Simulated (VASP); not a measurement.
# A VASP study of CeSb (r2SCAN + U): structure first, properties next

Aim: relax CeSb, then compute properties on the relaxed cell. The steps: full relaxation (r2SCAN + U), second relaxation, single point with fields (r2SCAN + U), bands along the symmetry lines (r2SCAN + U), density of states (r2SCAN + U), zone-centre phonons (r2SCAN + U) and bands along the symmetry lines (r2SCAN + U + SOC). Left out of this account: 1 further run (relaxation: a spoilt try). The start is a cell from a database of measured crystal structures.

Main program and level: VASP 6.6.1; r2SCAN, DFT+U (Ce f 7 eV), spin-polarised from a ferromagnetic start (one magnetic atom a cell); plane waves and PAW (Ce, Sb), in the first sound run; inputs show where later runs differ.

The database entry behind the starting cell differs from later determinations by our own check (about 0.3 % short), so it need not match the best structure at ambient conditions.

### 1. Starting point

Before any relaxation, the start is as follows. Symmetry: Fm-3m, No. 225, cubic system. Conventional cell: a = 6.399 Å, b = 6.399 Å, c = 6.399 Å, α = 90.00°, β = 90.00°, γ = 90.00°. Nearest to Ce lie 6 Sb at 3.20 Å. Nearest to Sb lie 6 Ce at 3.20 Å. Farther neighbours are not listed.

### 2. Full relaxation (r2SCAN + U)

The start need not lie at this functional's minimum. ISIF = 3 frees volume, shape and positions, and EDIFFG sets the threshold on forces and stress at which the search stops. r2SCAN adds the kinetic-energy density, costs more than a GGA and is run with LASPH. A Hubbard U penalises fractional filling of the localised shell, which semilocal functionals favour.

Contents of INCAR:

```
SYSTEM = CeSb
PREC = Accurate
ENCUT = 400
EDIFF = 1E-06
NELM = 100
ISMEAR = 0
SIGMA = 0.05
LREAL = .FALSE.
ALGO = Normal
METAGGA = R2SCAN
LASPH = .TRUE.
NBANDS = 15
ISPIN = 2
MAGMOM = 1 0
LDAU = .TRUE.
LDAUTYPE = 2
LDAUL = 3 -1
LDAUU = 7 0
LDAUJ = 0 0
LDAUPRINT = 1
LMAXMIX = 6
LORBIT = 11
LWAVE = .FALSE.
LCHARG = .FALSE.
KPAR = 2
IBRION = 2
NSW = 60
ISIF = 3
EDIFFG = -0.01
```

Contents of POSCAR:

```
CeSb
1.0
    0.0000000000      3.1995000000      3.1995000000
    3.1995000000      0.0000000000      3.1995000000
    3.1995000000      3.1995000000      0.0000000000
Ce Sb
1 1
Direct
    0.0000000000      0.0000000000      0.0000000000
    0.5000000000      0.5000000000      0.5000000000
```

Contents of KPOINTS:

```
Automatic mesh
0
Gamma
6 6 6
0 0 0
```

PAW data sets: Ce and Sb (PBE family, release 64).

On the command line:

```
$ mpirun -np 2 vasp_std
```

The log of the run:

```text
[banner, memory and clock lines left out]
running    2 mpi-ranks, on    1 nodes
 distrk:  each k-point on    1 cores,    2 groups
 distr:  one band on    1 cores,    1 groups

 POSCAR found type information on POSCAR CeSb
 POSCAR found :  2 types and       2 ions
|                                                                             |
|               ----> ADVICE to this user running VASP <----                  |
|                                                                             |
|     You enforced a specific xc type in the INCAR file but a different       |
|     [... a line on the potential file left out ...]
|     I HOPE YOU KNOW WHAT YOU ARE DOING!                                     |
|                                                                             |

 LDA part: xc-table for (None), standard interpolation
 POSCAR, INCAR and KPOINTS ok, starting setup
 FFT: planning ... GRIDC
 FFT: planning ... GRID_SOFT
 FFT: planning ... GRID
 WAVECAR not read
 entering main loop
       N       E                     dE             d eps       ncg     rms          rms(c)
DAV:   1     0.940878425562E+02    0.94088E+02   -0.55508E+03   960   0.952E+02
DAV:   2    -0.479832377760E+02   -0.14207E+03   -0.13435E+03  1256   0.201E+02
DAV:   3    -0.616428626534E+02   -0.13660E+02   -0.13416E+02  1369   0.849E+01
DAV:   4    -0.622705042073E+02   -0.62764E+00   -0.61546E+00  1612   0.182E+01
DAV:   5    -0.623150947669E+02   -0.44591E-01   -0.44564E-01  1495   0.413E+00    0.855E+00
DAV:   6    -0.562757654090E+02    0.60393E+01   -0.10921E+01  1613   0.185E+01    0.321E+00
DAV:   7    -0.563636138918E+02   -0.87848E-01   -0.18234E+00  1403   0.805E+00    0.247E+00
DAV:   8    -0.568784783966E+02   -0.51486E+00   -0.37655E+00  1610   0.883E+00    0.776E+00
DAV:   9    -0.571208223413E+02   -0.24234E+00   -0.29376E-01  1623   0.435E+00    0.916E+00
DAV:  10    -0.567854465941E+02    0.33538E+00   -0.32064E-01  1624   0.455E+00    0.511E+00
DAV:  11    -0.567788589664E+02    0.65876E-02   -0.15201E-02  1337   0.745E-01    0.467E+00
DAV:  12    -0.566667526973E+02    0.11211E+00   -0.10043E-01  1568   0.274E+00    0.314E+00
DAV:  13    -0.565784042589E+02    0.88348E-01   -0.33160E-01  1709   0.418E+00    0.662E-01
DAV:  14    -0.565807030035E+02   -0.22987E-02   -0.26948E-02  1612   0.944E-01    0.253E-01
DAV:  15    -0.565821911091E+02   -0.14881E-02   -0.33007E-03  1469   0.396E-01    0.323E-01
DAV:  16    -0.565820572786E+02    0.13383E-03   -0.53551E-04  1607   0.168E-01    0.274E-01
DAV:  17    -0.565814336403E+02    0.62364E-03   -0.29275E-03  1591   0.332E-01    0.692E-02
DAV:  18    -0.565814314199E+02    0.22204E-05   -0.37188E-04  1686   0.970E-02    0.351E-02
DAV:  19    -0.565814506735E+02   -0.19254E-04   -0.60522E-05  1621   0.494E-02    0.233E-02
DAV:  20    -0.565814572180E+02   -0.65445E-05   -0.60146E-05  1675   0.624E-02    0.324E-02
DAV:  21    -0.565814520574E+02    0.51606E-05   -0.10671E-05  1539   0.161E-02    0.240E-02
DAV:  22    -0.565814561249E+02   -0.40675E-05   -0.48947E-06  1253   0.164E-02    0.235E-02
DAV:  23    -0.565814536263E+02    0.24986E-05   -0.16178E-05  1606   0.283E-02    0.296E-03
DAV:  24    -0.565814538264E+02   -0.20014E-06   -0.35457E-07   935   0.583E-03
   1 F= -.56581454E+02 E0= -.56576022E+02  d E =-.565815E+02  mag=     0.9031
 curvature:   0.00 expect dE= 0.000E+00 dE for cont linesearch  0.000E+00
 trial: gam= 0.00000 g(F)=  0.109E-60 g(S)=  0.183E-01 ort = 0.000E+00 (trialstep = 0.100E+01)
 search vector abs. value=  0.183E-01
 bond charge predicted
       N       E                     dE             d eps       ncg     rms          rms(c)
DAV:   1    -0.570001727933E+02   -0.41872E+00   -0.47151E+00  1304   0.161E+01    0.594E+00
DAV:   2    -0.563948734290E+02    0.60530E+00   -0.45989E+00  1586   0.143E+01    0.179E+00
DAV:   3    -0.564599458486E+02   -0.65072E-01   -0.10891E+00  1494   0.598E+00    0.141E+00
DAV:   4    -0.565696800324E+02   -0.10973E+00   -0.40471E-01  1607   0.269E+00    0.331E+00
DAV:   5    -0.565839076488E+02   -0.14228E-01   -0.40378E-01  1584   0.546E+00    0.522E-01
DAV:   6    -0.565858994127E+02   -0.19918E-02   -0.35919E-02  1360   0.102E+00    0.393E-01
DAV:   7    -0.565858838791E+02    0.15534E-04   -0.63994E-03  1634   0.545E-01    0.262E-01
DAV:   8    -0.565855889274E+02    0.29495E-03   -0.10953E-02  1656   0.673E-01    0.450E-01
DAV:   9    -0.565856320281E+02   -0.43101E-04   -0.27827E-03  1604   0.437E-01    0.124E-01
DAV:  10    -0.565859336419E+02   -0.30161E-03   -0.29055E-04  1734   0.128E-01    0.183E-01
DAV:  11    -0.565858991217E+02    0.34520E-04   -0.19359E-04  1563   0.107E-01    0.954E-02
DAV:  12    -0.565859083621E+02   -0.92404E-05   -0.38667E-04  1647   0.144E-01    0.335E-02
DAV:  13    -0.565859067605E+02    0.16016E-05   -0.39251E-05  1583   0.445E-02    0.800E-03
DAV:  14    -0.565859066737E+02    0.86789E-07   -0.17280E-06  1138   0.949E-03
   2 F= -.56585907E+02 E0= -.56580277E+02  d E =-.445285E-02  mag=     0.7890
 trial-energy change:   -0.004453  1 .order   -0.004505   -0.018322    0.009312
 step:   0.6605(harm=  0.6630)  dis= 0.00000  next Energy=   -56.587490 (dE=-0.604E-02)
 bond charge predicted
       N       E                     dE             d eps       ncg     rms          rms(c)
DAV:   1    -0.566394529472E+02   -0.53546E-01   -0.53100E-01  1326   0.543E+00    0.221E+00
DAV:   2    -0.565477093320E+02    0.91744E-01   -0.49190E-01  1585   0.602E+00    0.180E+00
DAV:   3    -0.566137062604E+02   -0.65997E-01   -0.10499E-01  1485   0.189E+00    0.168E+00
DAV:   4    -0.565890251902E+02    0.24681E-01   -0.16214E-01  1594   0.233E+00    0.715E-01
DAV:   5    -0.565873753095E+02    0.16499E-02   -0.14582E-02  1399   0.805E-01    0.145E-01
DAV:   6    -0.565874166278E+02   -0.41318E-04   -0.15719E-03  1613   0.222E-01    0.138E-01
DAV:   7    -0.565873946105E+02    0.22017E-04   -0.34444E-04  1631   0.120E-01    0.455E-02
DAV:   8    -0.565874185104E+02   -0.23900E-04   -0.95223E-05  1794   0.507E-02    0.673E-02
DAV:   9    -0.565874063025E+02    0.12208E-04   -0.12379E-04  1440   0.746E-02    0.283E-02
DAV:  10    -0.565874061847E+02    0.11788E-06   -0.37358E-05  1500   0.402E-02    0.144E-02
DAV:  11    -0.565874052347E+02    0.95001E-06   -0.27174E-06  1013   0.119E-02
   3 F= -.56587405E+02 E0= -.56581769E+02  d E =-.595141E-02  mag=     0.8389
 curvature:  -0.33 expect dE=-0.580E-05 dE for cont linesearch -0.580E-05
 trial: gam= 0.00000 g(F)=  0.179E-60 g(S)=  0.175E-04 ort =-0.566E-03 (trialstep = 0.932E+00)
 search vector abs. value=  0.175E-04
 reached required accuracy - stopping structural energy minimisation
```

It took 3.4 min on 2 MPI ranks of AMD EPYC 7R43, shared host; peak memory 0.37 GiB.

The logs omit lines about the potential files and the build; timing stands in the text.

OUTCAR, selected parts (step 2):

```text
ion  position               nearest neighbor table
   1  0.000  0.000  0.000-   2 3.20   2 3.20   2 3.20   2 3.20   2 3.20   2 3.20
   2  0.500  0.500  0.500-   1 3.20   1 3.20   1 3.20   1 3.20   1 3.20   1 3.20

  LATTYP: Found a face centered cubic cell.
 ALAT       =     6.3990000000

 Subroutine GETGRP returns: Found 48 space group operations
 (whereof 48 operations were pure point group operations)

The static configuration has the point symmetry O_h .

 Found     16 irreducible k-points:

   k-points           NKPTS =     16   k-points in BZ     NKDIM =     16   number of bands    NBANDS=     15

   dimension x,y,z NGX =    30 NGY =   30 NGZ =   30
   dimension x,y,z NGXF=    60 NGYF=   60 NGZF=   60

   ENCUT  =  400.0 eV  29.40 Ry    5.42 a.u.   7.38  7.38  7.38*2*pi/ulx,y,z

   NELECT =      17.0000    total number of electrons

 k-points in reciprocal lattice and weights: Automatic mesh
   0.00000000  0.00000000  0.00000000       0.005
   0.16666667  0.00000000  0.00000000       0.037
   0.33333333  0.00000000  0.00000000       0.037
   0.50000000  0.00000000  0.00000000       0.019
   0.16666667  0.16666667  0.00000000       0.028
   0.33333333  0.16666667  0.00000000       0.111
   0.50000000  0.16666667  0.00000000       0.111
  -0.33333333  0.16666667  0.00000000       0.111
  -0.16666667  0.16666667  0.00000000       0.056
[...]
-0.33333333  0.33333333  0.16666667       0.111
  -0.33333333  0.50000000  0.16666667       0.056

atom =   1  type =  1  l = 3

 onsite density matrix

spin component  1

  0.1518 -0.0000  0.1144  0.0000 -0.0000 -0.0000  0.0000
 -0.0000  0.0037 -0.0000 -0.0000 -0.0000 -0.0000  0.0000
  0.1144 -0.0000  0.0927 -0.0000 -0.0000 -0.0000 -0.0000
  0.0000 -0.0000 -0.0000  0.2404  0.0000  0.0000  0.0000
 -0.0000 -0.0000 -0.0000  0.0000  0.0927 -0.0000 -0.1144
 -0.0000 -0.0000 -0.0000  0.0000 -0.0000  0.0041 -0.0000
  0.0000  0.0000 -0.0000  0.0000 -0.1144 -0.0000  0.1518

spin component  2

  0.0072  0.0000  0.0028 -0.0000  0.0000  0.0000  0.0000
  0.0000  0.0006  0.0000  0.0000 -0.0000  0.0000  0.0000
  0.0028  0.0000  0.0058 -0.0000  0.0000 -0.0000 -0.0000
 -0.0000  0.0000 -0.0000  0.0094  0.0000  0.0000  0.0000
  0.0000 -0.0000  0.0000  0.0000  0.0058 -0.0000 -0.0028
  0.0000  0.0000 -0.0000  0.0000 -0.0000  0.0036  0.0000
  0.0000  0.0000 -0.0000  0.0000 -0.0028  0.0000  0.0072

 occupancies and eigenvectors

  o =  0.0006  v =  0.0000  0.0000  0.0000  0.0000  0.0000  0.0000  0.0000 -0.0000 -1.0000  0.0000  0.0000  0.0000  0.0000  0.0000      0.0000  0.0000  0.0000  0.0000  0.0000  0.0000  0.0000  0.0000  0.0000  0.0000  0.0000  0.0000  0.0000  0.0000
  o =  0.0036  v =  0.0000  0.0000  0.0000  0.0000  0.0000  0.0000  0.0000  0.0079 -0.0000 -0.0102  0.0000  0.0085 -0.9999  0.0065      0.0000  0.0000  0.0000  0.0000  0.0000  0.0000  0.0000  0.0000  0.0000  0.0000  0.0000  0.0000  0.0000  0.0000
  o =  0.0036  v =  0.0000  0.0000  0.0000  0.0000  0.0000  0.0000  0.0000  0.6123 -0.0000 -0.7905  0.0000 -0.0010  0.0129 -0.0007      0.0000  0.0000  0.0000  0.0000  0.0000  0.0000  0.0000  0.0000  0.0000  0.0000  0.0000  0.0000  0.0000  0.0000
  o =  0.0036  v =  0.0000  0.0000  0.0000  0.0000  0.0000  0.0000  0.0000  0.0007  0.0000 -0.0008 -0.0000  0.7905  0.0107  0.6123      0.0000  0.0000  0.0000  0.0000  0.0000  0.0000  0.0000  0.0000  0.0000  0.0000  0.0000  0.0000  0.0000  0.0000
  o =  0.0037  v =  0.0000  1.0000  0.0000 -0.0000 -0.0000 -0.0000 -0.0000  0.0000  0.0000  0.0000  0.0000  0.0000  0.0000  0.0000      0.0000  0.0000  0.0000  0.0000  0.0000  0.0000  0.0000  0.0000  0.0000  0.0000  0.0000  0.0000  0.0000  0.0000
  o =  0.0041  v =  0.0000  0.0000  0.0000 -0.0000 -0.1619  0.9788 -0.1254  0.0000  0.0000  0.0000  0.0000  0.0000  0.0000  0.0000      0.0000  0.0000  0.0000  0.0000  0.0000  0.0000  0.0000  0.0000  0.0000  0.0000  0.0000  0.0000  0.0000  0.0000
  o =  0.0041  v =  0.6124  0.0000 -0.7906 -0.0000  0.0000  0.0000 -0.0000  0.0000  0.0000  0.0000  0.0000  0.0000  0.0000  0.0000      0.0000  0.0000  0.0000  0.0000  0.0000  0.0000  0.0000  0.0000  0.0000  0.0000  0.0000  0.0000  0.0000  0.0000
  o =  0.0041  v =  0.0000  0.0000  0.0000 -0.0000  0.7738  0.2049  0.5994  0.0000  0.0000  0.0000  0.0000  0.0000  0.0000  0.0000      0.0000  0.0000  0.0000  0.0000  0.0000  0.0000  0.0000  0.0000  0.0000  0.0000  0.0000  0.0000  0.0000  0.0000
  o =  0.0094  v =  0.0000  0.0000  0.0000  0.0000  0.0000  0.0000  0.0000 -0.2607 -0.0000 -0.2019 -0.9441 -0.0041 -0.0000  0.0053      0.0000  0.0000  0.0000  0.0000  0.0000  0.0000  0.0000  0.0000  0.0000  0.0000  0.0000  0.0000  0.0000  0.0000
  o =  0.0094  v =  0.0000  0.0000  0.0000  0.0000  0.0000  0.0000  0.0000 -0.7462 -0.0000 -0.5780  0.3295  0.0130  0.0000 -0.0168      0.0000  0.0000  0.0000  0.0000  0.0000  0.0000  0.0000  0.0000  0.0000  0.0000  0.0000  0.0000  0.0000  0.0000
  o =  0.0094  v =  0.0000  0.0000  0.0000  0.0000  0.0000  0.0000  0.0000 -0.0141 -0.0000 -0.0110  0.0133 -0.6122 -0.0000  0.7904      0.0000  0.0000  0.0000  0.0000  0.0000  0.0000  0.0000  0.0000  0.0000  0.0000  0.0000  0.0000  0.0000  0.0000
  o =  0.2404  v =  0.0000 -0.0000  0.0000  0.9975 -0.0432  0.0000  0.0557  0.0000  0.0000  0.0000  0.0000  0.0000  0.0000  0.0000      0.0000  0.0000  0.0000  0.0000  0.0000  0.0000  0.0000  0.0000  0.0000  0.0000  0.0000  0.0000  0.0000  0.0000
  o =  0.2404  v = -0.7906  0.0000 -0.6124 -0.0000  0.0000  0.0000 -0.0000  0.0000  0.0000  0.0000  0.0000  0.0000  0.0000  0.0000      0.0000  0.0000  0.0000  0.0000  0.0000  0.0000  0.0000  0.0000  0.0000  0.0000  0.0000  0.0000  0.0000  0.0000
  o =  0.2404  v =  0.0000 -0.0000  0.0000  0.0705  0.6108  0.0000 -0.7886  0.0000  0.0000  0.0000  0.0000  0.0000  0.0000  0.0000      0.0000  0.0000  0.0000  0.0000  0.0000  0.0000  0.0000  0.0000  0.0000  0.0000  0.0000  0.0000  0.0000  0.0000

 average (electrostatic) potential at core
       1 -84.7110       2 -89.7789

 E-fermi :   7.2311

 spin component 1
 k-point     1 :       0.0000    0.0000    0.0000
  band No.  band energies     occupation
    ...
      4     -12.2604      1.00000
      5      -3.0609      1.00000
      6       6.2887      1.00000
      7       6.2888      1.00000
      8       6.2888      1.00000
      9       7.6125      0.00000
     10       7.6125      0.00000
     11       7.6125      0.00000
     12       8.1487      0.00000
     13       8.1488      0.00000
    ...

 k-point     2 :       0.1667    0.0000    0.0000
  band No.  band energies     occupation
    ...
      4     -12.2628      1.00000
      5      -2.7411      1.00000
      6       5.2838      1.00000
      7       5.6687      1.00000
      8       5.6687      1.00000
      9       7.2730      0.11836
     10       7.4593      0.00000
     11       7.4593      0.00000
     12       8.0281      0.00000
     13       8.0281      0.00000
    ...

 k-point     3 :       0.3333    0.0000    0.0000
  band No.  band energies     occupation
    ...
      5      -1.9972      1.00000
      6       3.6049      1.00000
      7       4.8038      1.00000
      8       4.8038      1.00000
      9       7.2018      0.79662
     10       7.3400      0.00104
     11       7.3400      0.00104
     12       8.7838      0.00000
     13       8.7934      0.00000
     14       8.7934      0.00000
    ...

 k-point     4 :       0.5000    0.0000    0.0000
  band No.  band energies     occupation
    ...
      5      -1.5271      1.00000
      6       2.8089      1.00000
      7       4.4758      1.00000
      8       4.4758      1.00000
      9       7.2192      0.63184
     10       7.3198      0.00608
     11       7.3198      0.00607
     12       8.9170      0.00000
     13       9.2280      0.00000
     14       9.2280      0.00000
    ...

 k-point     5 :       0.1667    0.1667    0.0000
  band No.  band energies     occupation
    ...
      5      -2.6855      1.00000
      6       4.6762      1.00000
      7       6.0264      1.00000
      8       6.0264      1.00000
      9       7.0516      1.00000
     10       7.4115      0.00000
     11       7.5709      0.00000
     12       7.5709      0.00000
     13       8.3286      0.00000
     14       8.8864      0.00000
    ...

 k-point     6 :       0.3333    0.1667    0.0000
  band No.  band energies     occupation
    ...
      5      -2.2219      1.00000
      6       3.8649      1.00000
      7       5.1783      1.00000
      8       5.4510      1.00000
      9       7.0447      1.00000
     10       7.3336      0.00188
     11       7.3984      0.00000
     12       7.8100      0.00000
     13       8.9286      0.00000
     14       8.9422      0.00000
    ...

  Total        0.0155441      0.0155441      0.0155441      0.0000000     -0.0000000      0.0000000
  in kB        0.3894813      0.3894813      0.3894813      0.0000000     -0.0000000      0.0000000
  external PRESSURE =       0.3894813 kB  Pullay stress =       0.0000000 kB

  energy-cutoff  :      400.00
  volume of cell :       63.94
      direct lattice vectors                 reciprocal lattice vectors
    -0.000000000  3.173850963  3.173850963    -0.157537328  0.157537328  0.157537328
     3.173850963  0.000000000  3.173850963     0.157537328 -0.157537328  0.157537328
     3.173850963  3.173850963 -0.000000000     0.157537328  0.157537328 -0.157537328

 POSITION                                       TOTAL-FORCE (eV/Angst)
 -----------------------------------------------------------------------------------
      0.00000      0.00000      0.00000         0.000000     -0.000000      0.000000
      3.17385      3.17385      3.17385        -0.000000      0.000000     -0.000000
 -----------------------------------------------------------------------------------
    total drift:                               -0.000000      0.000000      0.000000

  FREE ENERGIE OF THE ION-ELECTRON SYSTEM (eV)
  ---------------------------------------------------
  free  energy   TOTEN  =       -56.5874052347 eV

  energy  without entropy=      -56.5761335354  energy(sigma->0) =      -56.58176939

 reached required accuracy - stopping structural energy minimisation

 total charge
# of ion       s       p       d       f       tot
--------------------------------------------------
    1        2.047   5.755   0.903   0.775   9.480
    2        1.103   1.455   0.019   0.000   2.577
--------------------------------------------------
tot          3.150   7.210   0.922   0.775  12.057

 magnetization (x)
# of ion       s       p       d       f       tot
--------------------------------------------------
    1        0.001  -0.011   0.075   0.697   0.762
    2       -0.006  -0.036   0.004   0.000  -0.037
--------------------------------------------------
tot         -0.004  -0.046   0.079   0.697   0.725

[... 6 further parts left out ...]
```

CONTCAR:

```
CeSb
   1.00000000000000
    -0.0000000000000000    3.1738509633128973    3.1738509633128973
     3.1738509633128973    0.0000000000000000    3.1738509633128973
     3.1738509633128973    3.1738509633128973   -0.0000000000000000
  Ce              Sb
     1     1
Direct
     0.0000000000000000    0.0000000000000000    0.0000000000000000
     0.5000000000000000    0.5000000000000000    0.5000000000000000
```

The cell holds one magnetic atom, so no antiferromagnetic order fits into it. Experiment finds antiferromagnetic order in this phase (below 17 K, arxiv:1611.02927), so this ferromagnetic run describes another state. The k-mesh is coarse for a metal. DFT+U on an f shell has many metastable occupations, and no search among them was made. The PAW data sets were made with PBE, which is usual practice but a small mismatch for other functionals. The run keeps the 48 symmetry operations of its start, so it cannot find a distortion of lower symmetry.

Relaxation path:

| step | energy less that of the first step (eV) | largest force (eV/Å) | pressure (GPa) | volume (Å³) |
| --- | --- | --- | --- | --- |
| 1 | 0.0000 | 0.0000 | -1.23 | 65.51 |
| 2 | -0.0045 | 0.0000 | 0.65 | 63.15 |
| 3 | -0.0060 | 0.0000 | 0.04 | 63.94 |

| conventional cell, symmetrised | before | after | change |
| --- | --- | --- | --- |
| a (Å) | 6.399 | 6.348 | -0.8 % |
| b (Å) | 6.399 | 6.348 | -0.8 % |
| c (Å) | 6.399 | 6.348 | -0.8 % |
| volume (Å³/atom) | 32.75 | 31.97 | -2.4 % |

The relaxed structure:

```cif
data_structure
_symmetry_space_group_name_H-M 'P 1'
_symmetry_Int_Tables_number 1
_cell_length_a 4.4885
_cell_length_b 4.4885
_cell_length_c 4.4885
_cell_angle_alpha 60.000
_cell_angle_beta 60.000
_cell_angle_gamma 60.000
_cell_volume 63.94
loop_
_atom_site_label
_atom_site_type_symbol
_atom_site_fract_x
_atom_site_fract_y
_atom_site_fract_z
_atom_site_occupancy
Ce1 Ce 0.00000 0.00000 0.00000 1
Sb2 Sb 0.50000 0.50000 0.50000 1
```

This step gave:

- electrons: 17
- bands: 15
- irreducible k-points: 16
- symmetry operations: 48
- free energy (TOTEN): -56.5874 eV
- energy at zero smearing: -56.5818 eV
- Fermi energy: 7.231 eV
- pressure: 0.03895 GPa
- moment of the cell, from the last line of the log: 0.8389 μB
- metallic: yes
- SCF cycles over all ionic steps: 49

(Part 1 of 7 ends here.)

[Lines on the potential files, build, host, timing and source positions are cut from VASP's logs without a mark.]

[Logs are printed without paths, hosts, clocks, repeated set-up lines and the standing remarks that a program may print on its own settings, such as how far it seeks lower states.]

[Hosts, paths, dates, database ids (printed as entryN), source tags and the programs' standing remarks are cut or masked in the printed files.]

[A measured line is paired with the nearest computed mode of its activity, which favours agreement.]

[In band tables of VASP the shares of atoms and orbitals are scaled to a sum of 1 inside the atoms' spheres.]
